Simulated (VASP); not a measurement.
# Si (P6_3/mmc) in VASP: notebook

The runs below take Si through single point, relaxation of shape and atoms at fixed volume, with LDA.

Program: VASP 6.6.1. These are calculated values, not measurements. Logs are shortened: lines on timing, memory, paths and dates and some standing lists are left out, and cuts for length are marked.

**1. Starting point**

It takes space group P6_3/mmc (No. 194, hexagonal). The conventional cell has a = 3.928 Å, b = 3.928 Å, c = 6.482 Å, α = 90.00°, β = 90.00°, γ = 120.00°. Si (site symmetry 3m) is surrounded by 4 Si at 2.41 to 2.43 Å.

This isn't the form of Si at room conditions, which is diamond.

**2. Single point, LDA**

INCAR

```
PREC = Accurate ; ENCUT = 520
EDIFF = 1E-6 ; ISMEAR = 0
SIGMA = 0.02 ; LREAL = False
LASPH = True ; NELM = 60
ALGO = Normal ; ISIF = 2
LWAVE = False ; LCHARG = False
NBANDS = 16
```

KPOINTS

```
regular mesh
0
Gamma
  12 12 6
```

POSCAR

```
Si
1.0
    3.9277787428      0.0000000000      0.0000000000
   -1.9638893714      3.4015561717      0.0000000000
    0.0000000000      0.0000000000      6.4819723343
Si
4
Direct
    0.3333333333      0.6666666667      0.0626262144
    0.6666666667      0.3333333333      0.5626262144
    0.3333333333      0.6666666667      0.4373737856
    0.6666666667      0.3333333333      0.9373737856
```

Potentials or basis: VASP PAW LDA potentials, release 64 (Si).

Launch:

```bash
cat potpaw_LDA.64/Si/POTCAR > POTCAR
mpirun -np 1 vasp_std > vasp.out
```

OUTCAR:

```text
PREC = Accurate
   ENCUT = 520
   EDIFF = 1E-6
   ISMEAR = 0
   LREAL = False
   LASPH = True
   NELM = 60
   ISIF = 2

 ion  position               nearest neighbor table
   1  0.333  0.667  0.063-   4 2.41   4 2.41   4 2.41   3 2.43
   2  0.667  0.333  0.563-   3 2.41   3 2.41   3 2.41   4 2.43
   3  0.333  0.667  0.437-   2 2.41   2 2.41   2 2.41   1 2.43
   4  0.667  0.333  0.937-   1 2.41   1 2.41   1 2.41   2 2.43

  LATTYP: Found a hexagonal cell.
 ALAT       =     3.9277787428
 C/A-ratio  =     1.6502895806

  Lattice vectors:

 A1 = (   3.9277787428,   0.0000000000,   0.0000000000)
 A2 = (  -1.9638893714,   3.4015561717,   0.0000000000)
 A3 = (   0.0000000000,   0.0000000000,   6.4819723343)

Analysis of symmetry for initial positions (statically):
=====================================================================
 Subroutine PRICEL returns:
 Original cell was already a primitive cell.

 Routine SETGRP: Setting up the symmetry group for a
 hexagonal supercell.

 Subroutine GETGRP returns: Found 24 space group operations
 (whereof 12 operations were pure point group operations)
 out of a pool of 24 trial point group operations.

The static configuration has the point symmetry D_3d.
 The point group associated with its full space group is D_6h.

Analysis of symmetry for dynamics (positions and initial velocities):
=====================================================================
 Subroutine PRICEL returns:
 Original cell was already a primitive cell.

 Routine SETGRP: Setting up the symmetry group for a
 hexagonal supercell.

 Subroutine GETGRP returns: Found 24 space group operations
 (whereof 12 operations were pure point group operations)
 out of a pool of 24 trial point group operations.

The dynamic configuration has the point symmetry D_3d.
 The point group associated with its full space group is D_6h.

 Subroutine INISYM returns: Found 24 space group operations
 (whereof 12 operations are pure point group operations),
 and found     1 'primitive' translations

----------------------------------------------------------------------------------------

                                     Primitive cell

  volume of cell :      86.6028

  direct lattice vectors                    reciprocal lattice vectors
     3.927778743  0.000000000  0.000000000     0.254596826  0.146991546  0.000000000
    -1.963889371  3.401556172  0.000000000     0.000000000  0.293983092  0.000000000
     0.000000000  0.000000000  6.481972334     0.000000000  0.000000000  0.154274031

  length of vectors
     3.927778743  3.927778743  6.481972334     0.293983092  0.293983092  0.154274031

  position of ions in fractional coordinates (direct lattice)
     0.333333333  0.666666667  0.062626214
     0.666666667  0.333333333  0.562626214
     0.333333333  0.666666667  0.437373786
     0.666666667  0.333333333  0.937373786

  ion indices of the primitive-cell ions
   primitive index   ion index
                 1           1
                 2           2
                 3           3
                 4           4

----------------------------------------------------------------------------------------

 KPOINTS: regular mesh

Automatic generation of k-mesh.
 Grid dimensions read from file:
 generate k-points for:   12   12    6

 Generating k-lattice:

  Cartesian coordinates                     Fractional coordinates (reciprocal lattice)
     0.021216402  0.012249295  0.000000000     0.083333333  0.000000000  0.000000000
     0.000000000  0.024498591  0.000000000     0.000000000  0.083333333  0.000000000
     0.000000000  0.000000000  0.025712338     0.000000000  0.000000000  0.166666667

  Length of vectors
     0.024498591  0.024498591  0.025712338

  Shift w.r.t. Gamma in fractional coordinates (k-lattice)
     0.000000000  0.000000000  0.000000000

 Subroutine IBZKPT returns following result:
 ===========================================

 Found     76 irreducible k-points:

 Following reciprocal coordinates:
            Coordinates               Weight
  0.000000  0.000000  0.000000      1.000000
  0.083333 -0.000000  0.000000      6.000000
  0.166667 -0.000000  0.000000      6.000000
  0.250000 -0.000000  0.000000      6.000000
  0.333333 -0.000000  0.000000      6.000000
  0.416667 -0.000000  0.000000      6.000000
[... 16 lines left out ...]
  0.250000 -0.000000  0.166667     12.000000
  0.333333 -0.000000  0.166667     12.000000
 [... further k-points ...]
   k-points           NKPTS =     76   k-points in BZ     NKDIM =     76   number of bands    NBANDS=     16
   number of dos      NEDOS =    301   number of ions     NIONS =      4
   total plane-waves  NPLWV =  43200
   dimension x,y,z NGX =    30 NGY =   30 NGZ =   48
   dimension x,y,z NGXF=    60 NGYF=   60 NGZF=   96
   ions per type =               4
   NGX,Y,Z   is equivalent  to a cutoff of  12.70, 12.70, 12.31 a.u.
   NGXF,Y,Z  is equivalent  to a cutoff of  25.40, 25.40, 24.62 a.u.
 SYSTEM =  unknown system
   PREC   = accura    normal or accurate (medium, high low for compatibility)
   ISTART =      0    job   : 0-new  1-cont  2-samecut
   ICHARG =      2    charge: 1-file 2-atom 10-const
   ISPIN  =      1    spin polarized calculation?
   LNONCOLLINEAR =      F non collinear calculations
   LSORBIT =      F    spin-orbit coupling
   LASPH  =      T    aspherical Exc in radial PAW
   ENCUT  =  520.0 eV  38.22 Ry    6.18 a.u.   7.30  7.30 12.05*2*pi/ulx,y,z
   NELM   =     60;   NELMIN=  2; NELMDL= -5     # of ELM steps
   EDIFF  = 0.1E-05   stopping-criterion for ELM
   LREAL  =      F    real-space projection
   EDIFFG = 0.1E-04   stopping-criterion for IOM
   NSW    =      0    number of steps for IOM
   IBRION =     -1    ionic relax: 0-MD 1-quasi-New 2-CG
   NFREE  =      0    steps in history (QN), initial steepest desc. (CG)
   ISIF   =      2    stress and relaxation
   ISYM   =      2    0-nonsym 1-usesym 2-fastsym
   POTIM  = 0.5000    time-step for ionic-motion
   TEBEG  =    0.0;   TEEND  =   0.0 temperature during run
   PSTRESS=    0.0 pullay stress
   NELECT =      16.0000    total number of electrons
   NUPDOWN=      -1.0000    fix difference up-down
   EMIN   =  10.00;   EMAX   =-10.00  energy-range for DOS
   EFERMI =   0.00;   METHOD = LEGACY
   ISMEAR =     0;   SIGMA  =   0.02  broadening in eV -4-tet -1-fermi 0-gaus
   EFERMI_NEDOS =   21; number of points for ismear=-14 and -15
   IALGO  =     38    algorithm
   IMIX   =      4    mixing-type and parameters
     AMIX     =   0.40;   BMIX     =  1.00
     AMIX_MAG =   1.60;   BMIX_MAG =  1.00
  volume/ion in A,a.u.               =      21.65       146.11
  Fermi-wavevector in a.u.,A,eV,Ry     =   0.932404  1.761988 11.828600  0.869378
  Thomas-Fermi vector in A             =   2.058998
   LORBIT       =      0    0 simple, 1 ext, 2 COOP (PROOUT), +10 PAW based schemes
   GGA     = CA    functional components
   LHFCALC =     F    Hartree Fock is set to
   AEXX    =    0.0000 exact exchange contribution
   IVDW    =     0    specifies the selected vdW correction
   LEPSILON=     F    determine dielectric tensor
   LRPA    =     F    only Hartree local field effects (RPA)
 non-spin polarized calculation
 Gauss-broadening in eV      SIGMA  =   0.02
  energy-cutoff  :      520.00
  volume of cell :       86.60
 maximum number of plane-waves:      2364
 NGX is ok and might be reduce to    30
   NGX = 15   NGY = 15   NGZ = 25

 number of electron      16.0000001 magnetization

 Free energy of the ion-electron system (eV)
  ---------------------------------------------------
  ext. energy  EPLUGINS =         0.00000000
  ---------------------------------------------------
  free energy    TOTEN  =       -23.60253234 eV

  energy without entropy =      -23.60253234  energy(sigma->0) =      -23.60253234

 E-fermi :   5.3329     XC(G=0):  -9.3101

 val. band max:        5.2067509771   @ k =   0.0000   0.0000   0.0000
 cond. band min:       5.6552085850   @ k =   0.5000  -0.0000   0.0000
 fundamental gap:      0.4484576078
 Fermi energy:         5.3328705896

 k-point     1 :       0.0000    0.0000    0.0000
  band No.  band energies     occupation
      1      -6.4552      2.00000
      2      -4.3404      2.00000
      3      -1.6402      2.00000
      4       3.8008      2.00000
      5       3.8008      2.00000
      6       4.9361      2.00000
[... 8 lines left out ...]
     15       9.2728      0.00000
     16      11.1867      0.00000

 k-point     2 :       0.0833   -0.0000    0.0000
  band No.  band energies     occupation
      1      -6.3793      2.00000
      2      -4.2627      2.00000
      3      -1.6062      2.00000
      4       3.1206      2.00000
      5       3.6454      2.00000
      6       4.5384      2.00000
[... 8 lines left out ...]
     15       9.5600      0.00000
     16      10.6866      0.00000

 k-point     3 :       0.1667   -0.0000    0.0000
  band No.  band energies     occupation
      1      -6.1537      2.00000
      2      -4.0315      2.00000
      3      -1.5341      2.00000
      4       2.0080      2.00000
      5       3.2975      2.00000
      6       3.3225      2.00000
[... 8 lines left out ...]
     15      10.3030      0.00000
     16      10.3196      0.00000

 k-point     4 :       0.2500   -0.0000    0.0000
  band No.  band energies     occupation
      1      -5.7861      2.00000
      2      -3.6531      2.00000
      3      -1.5514      2.00000
      4       1.0814      2.00000
      5       2.0655      2.00000
      6       2.9278      2.00000
[... 8 lines left out ...]
     15      11.2677      0.00000
     16      11.3830      0.00000
[... 324 lines left out ...]
 k-point    22 :       0.1667   -0.0000    0.1667
  band No.  band energies     occupation
      1      -6.0697      2.00000
      2      -4.3284      2.00000
      3      -1.0981      2.00000
      4       2.1029      2.00000
      5       2.9320      2.00000
      6       3.3652      2.00000
[... 8 lines left out ...]
     15      10.1250      0.00000
     16      10.4226      0.00000

 k-point    23 :       0.2500   -0.0000    0.1667
  band No.  band energies     occupation
      1      -5.7027      2.00000
      2      -3.9617      2.00000
      3      -1.1605      2.00000
      4       1.2307      2.00000
      5       1.7611      2.00000
      6       2.9966      2.00000
[... 8 lines left out ...]
     15      11.1208      0.00000
     16      11.2802      0.00000

 k-point    24 :       0.3333   -0.0000    0.1667
  band No.  band energies     occupation
      1      -5.2143      2.00000
      2      -3.4837      2.00000
      3      -1.5859      2.00000
      4       0.6207      2.00000
      5       0.9326      2.00000
      6       2.6974      2.00000
[... 8 lines left out ...]
     15      11.9539      0.00000
     16      12.1724      0.00000

 [... further k-points ...]
[... 5 lines left out ...]
  --------------------------------------------------------------------------------------
  -------------------------------------------------------------------------------------
  Total       -4.0559620     -4.0559620     -3.9876817      0.0000000      0.0000000      0.0000000
  in kB      -75.0365090    -75.0365090    -73.7733036      0.0000000      0.0000000      0.0000000
  external PRESSURE =     -74.6154405 kB  Pullay stress =       0.0000000 kB

 VOLUME and BASIS-vectors are now :
 -----------------------------------------------------------------------------
  energy-cutoff  :      520.00
  volume of cell :       86.60
      direct lattice vectors                 reciprocal lattice vectors
     3.927778743  0.000000000  0.000000000     0.254596826  0.146991546  0.000000000
    -1.963889371  3.401556172  0.000000000     0.000000000  0.293983092  0.000000000
     0.000000000  0.000000000  6.481972334     0.000000000  0.000000000  0.154274031

 POSITION                                       TOTAL-FORCE (eV/Angst)
 -----------------------------------------------------------------------------------
     -0.00000      2.26770      0.40594         0.000000      0.000000      0.005203
      1.96389      1.13385      3.64693        -0.000000     -0.000000      0.005203
     -0.00000      2.26770      2.83504         0.000000      0.000000     -0.005203
      1.96389      1.13385      6.07603        -0.000000     -0.000000     -0.005203
 -----------------------------------------------------------------------------------
    total drift:                               -0.000000      0.000000     -0.000000

  FREE ENERGIE OF THE ION-ELECTRON SYSTEM (eV)
  ---------------------------------------------------
  free  energy   TOTEN  =       -23.6025323442 eV

  energy  without entropy=      -23.6025323442  energy(sigma->0) =      -23.60253234
```

It took 82 s on 1 thread of Intel Xeon Platinum 8488C (Sapphire Rapids), shared host; peak memory 0.2 GiB.

Results:

```
Free energy            : -23.6025 eV
Pressure               : -7.5 GPa
Largest force          : 0.005 eV/Å
Band gap on the k mesh : 0.45 eV, indirect (least direct gap 0.72 eV)
```

Forces on the atoms (eV/Å):
```
Si   0.000  0.000  0.005
Si   0.000  0.000  0.005
Si   0.000  0.000 -0.005
Si   0.000  0.000 -0.005
```

**3. Relaxation of shape and atoms at fixed volume, LDA**

This run uses another cell than the first one, of 17.32 Å³/atom, 0.800 times its volume.

INCAR

```
SYSTEM = Si
ALGO     = Normal         ! electronic algorithm
EDIFF    = 1E-6           ! SCF threshold, eV
EDIFFG   = -0.01          ! ionic threshold
ENCUT    = 600            ! plane-wave cutoff, eV
GGA      = CA             ! functional
IBRION   = 2              ! ionic algorithm
ISIF     = 4              ! what is computed and relaxed
ISMEAR   = 0              ! smearing method
LASPH    = .True.         ! aspherical terms in the spheres
LCHARG   = .False.        ! write CHGCAR
LREAL    = .False.        ! projectors in reciprocal space
LWAVE    = .False.        ! write WAVECAR
NELM     = 100            ! most SCF steps
NSW      = 50             ! ionic steps
PREC     = Accurate       ! precision mode
SIGMA    = 0.02           ! smearing width, eV
```

KPOINTS

```
k-points
0
Gamma
  12 12 6
  0 0 0
```

POSCAR

```
Si
1.0
    3.6395256676      0.0000000000      0.0000000000
   -1.8197628338      3.1519216858      0.0000000000
    0.0000000000      0.0000000000      6.0395087908
Si
4
Direct
    0.3333333333      0.6666666667      0.0635220757
    0.6666666667      0.3333333333      0.5635220757
    0.3333333333      0.6666666667      0.4364779243
    0.6666666667      0.3333333333      0.9364779243
```

Potentials or basis: VASP PAW LDA potentials, release 64 (Si).

Launch:

```bash
cat potpaw_LDA.64/Si/POTCAR > POTCAR
mpirun -np 1 vasp_std > vasp.out
```

It took 96 s on 1 thread of Intel Xeon Platinum 8488C (Sapphire Rapids), shared host; peak memory 0.19 GiB.

Results (log left out):

```yaml
Free_energy: -23.3698 eV
Energy_gained_by_relaxing: 0.0 meV/atom
Ionic_steps: 3
Pressure_after_relaxing: 16.2 GPa
Largest_force_after_relaxing: 0.008 eV/Å
Band_gap_on_the_k_mesh: none (metal or under the smearing width)
```

Forces in eV/Å, atoms in the order of the input:
```
Si   0.000  0.000  0.008
Si   0.000  0.000  0.008
Si   0.000  0.000 -0.008
Si   0.000  0.000 -0.008
```

Stress tensor (GPa, compression positive):
```
16.16  0.00  0.00
 0.00 16.16  0.00
 0.00  0.00 16.27
```

Final structure:
```cif
data_structure
_symmetry_space_group_name_H-M 'P 1'
_symmetry_Int_Tables_number 1
_cell_length_a 3.6397
_cell_length_b 3.6397
_cell_length_c 6.0389
_cell_angle_alpha 90.000
_cell_angle_beta 90.000
_cell_angle_gamma 120.000
_cell_volume 69.28
loop_
_atom_site_label
_atom_site_type_symbol
_atom_site_fract_x
_atom_site_fract_y
_atom_site_fract_z
_atom_site_occupancy
Si1 Si 0.33333 0.66667 0.06361 1
Si2 Si 0.66667 0.33333 0.56361 1
Si3 Si 0.33333 0.66667 0.43639 1
Si4 Si 0.66667 0.33333 0.93639 1
```

Levels at points of the mesh, in eV from the Fermi level:
| k point | band 4 | band 5 | band 6 | band 7 | band 8 | band 9 | band 10 | band 11 | band 12 |
| --- | --- | --- | --- | --- | --- | --- | --- | --- | --- |
| (0.00, 0.00, 0.00) | -1.71 | -1.71 | -0.49 | 0.04 | 0.04 | 1.39 | 1.87 | 1.87 | 2.36 |
| (0.50, 0.00, 0.00) | -6.44 | -5.42 | -3.63 | -3.50 | -1.62 | -0.01 | 2.42 | 2.69 | 2.90 |
| (0.00, 0.00, 0.50) | -4.69 | -1.04 | -1.04 | -1.04 | -1.04 | 2.15 | 2.15 | 2.91 | 2.91 |
| (0.50, 0.00, 0.50) | -7.97 | -2.80 | -2.80 | -2.78 | -2.78 | 0.77 | 0.77 | 1.28 | 1.28 |

**4. Relaxation of shape and atoms at fixed volume, LDA**

This run uses another cell than the first one, of 17.91 Å³/atom, 0.827 times its volume.

INCAR

```
PREC     = Accurate       # precision mode
ENCUT    = 600            # plane-wave cutoff, eV
EDIFF    = 1E-6           # SCF threshold, eV
ISMEAR   = 0              # smearing method
SIGMA    = 0.02           # smearing width, eV
LREAL    = F              # projectors in reciprocal space
LASPH    = T              # aspherical terms in the spheres
NELM     = 80             # most SCF steps
ALGO     = Normal         # electronic algorithm
ISIF     = 4              # what is computed and relaxed
LWAVE    = F              # write WAVECAR
LCHARG   = F              # write CHGCAR
IBRION   = 2              # ionic algorithm
NSW      = 50             # ionic steps
EDIFFG   = -0.01          # ionic threshold
```

KPOINTS

```
Automatic mesh
0
Gamma
  12 12 6
```

POSCAR

```
Si
1.0
    3.6818901317      0.0000000000      0.0000000000
   -1.8409450659      3.1886103880      0.0000000000
    0.0000000000      0.0000000000      6.1025066476
Si
4
Direct
    0.3333333333      0.6666666667      0.0633360999
    0.6666666667      0.3333333333      0.5633360999
    0.3333333333      0.6666666667      0.4366639001
    0.6666666667      0.3333333333      0.9366639001
```

Launch:

```bash
cat potpaw_LDA.64/Si/POTCAR > POTCAR
mpirun -np 1 vasp_std > vasp.out
```

It took 1.7 min on 1 thread of Intel Xeon Platinum 8488C (Sapphire Rapids), shared host; peak memory 0.19 GiB.

Results (log left out):

| Item | Value |
| --- | --- |
| Free energy | -23.5707 eV |
| Energy gained by relaxing | 0.0 meV/atom |
| Ionic steps | 4 |
| Pressure after relaxing | 11.2 GPa |
| Band gap on the k mesh | 0.05 eV, indirect (least direct gap 1.26 eV) |

Final structure:
```yaml
crystal:
  lattice:
    - [3.68096, 0.00000, 0.00000]
    - [-1.84048, 3.18781, 0.00000]
    - [0.00000, 0.00000, 6.10558]
  atoms:
    - { symbol: Si, position: [0.33333, 0.66667, 0.06352] }
    - { symbol: Si, position: [0.66667, 0.33333, 0.56352] }
    - { symbol: Si, position: [0.33333, 0.66667, 0.43648] }
    - { symbol: Si, position: [0.66667, 0.33333, 0.93648] }
```

Levels at points of the mesh, in eV from the valence-band top:
| k point | band 4 | band 5 | band 6 | band 7 | band 8 | band 9 | band 10 | band 11 | band 12 |
| --- | --- | --- | --- | --- | --- | --- | --- | --- | --- |
| (0.00, 0.00, 0.00) | -1.69 | -1.69 | -0.49 | 0.00 | 0.00 | 1.26 | 1.87 | 1.87 | 2.32 |
| (0.50, 0.00, 0.00) | -6.36 | -5.28 | -3.52 | -3.42 | -1.60 | 0.05 | 2.37 | 2.70 | 2.92 |
| (0.00, 0.00, 0.50) | -4.61 | -1.04 | -1.04 | -1.04 | -1.04 | 2.04 | 2.04 | 2.89 | 2.89 |
| (0.50, 0.00, 0.50) | -7.83 | -2.76 | -2.76 | -2.72 | -2.72 | 0.75 | 0.75 | 1.33 | 1.33 |
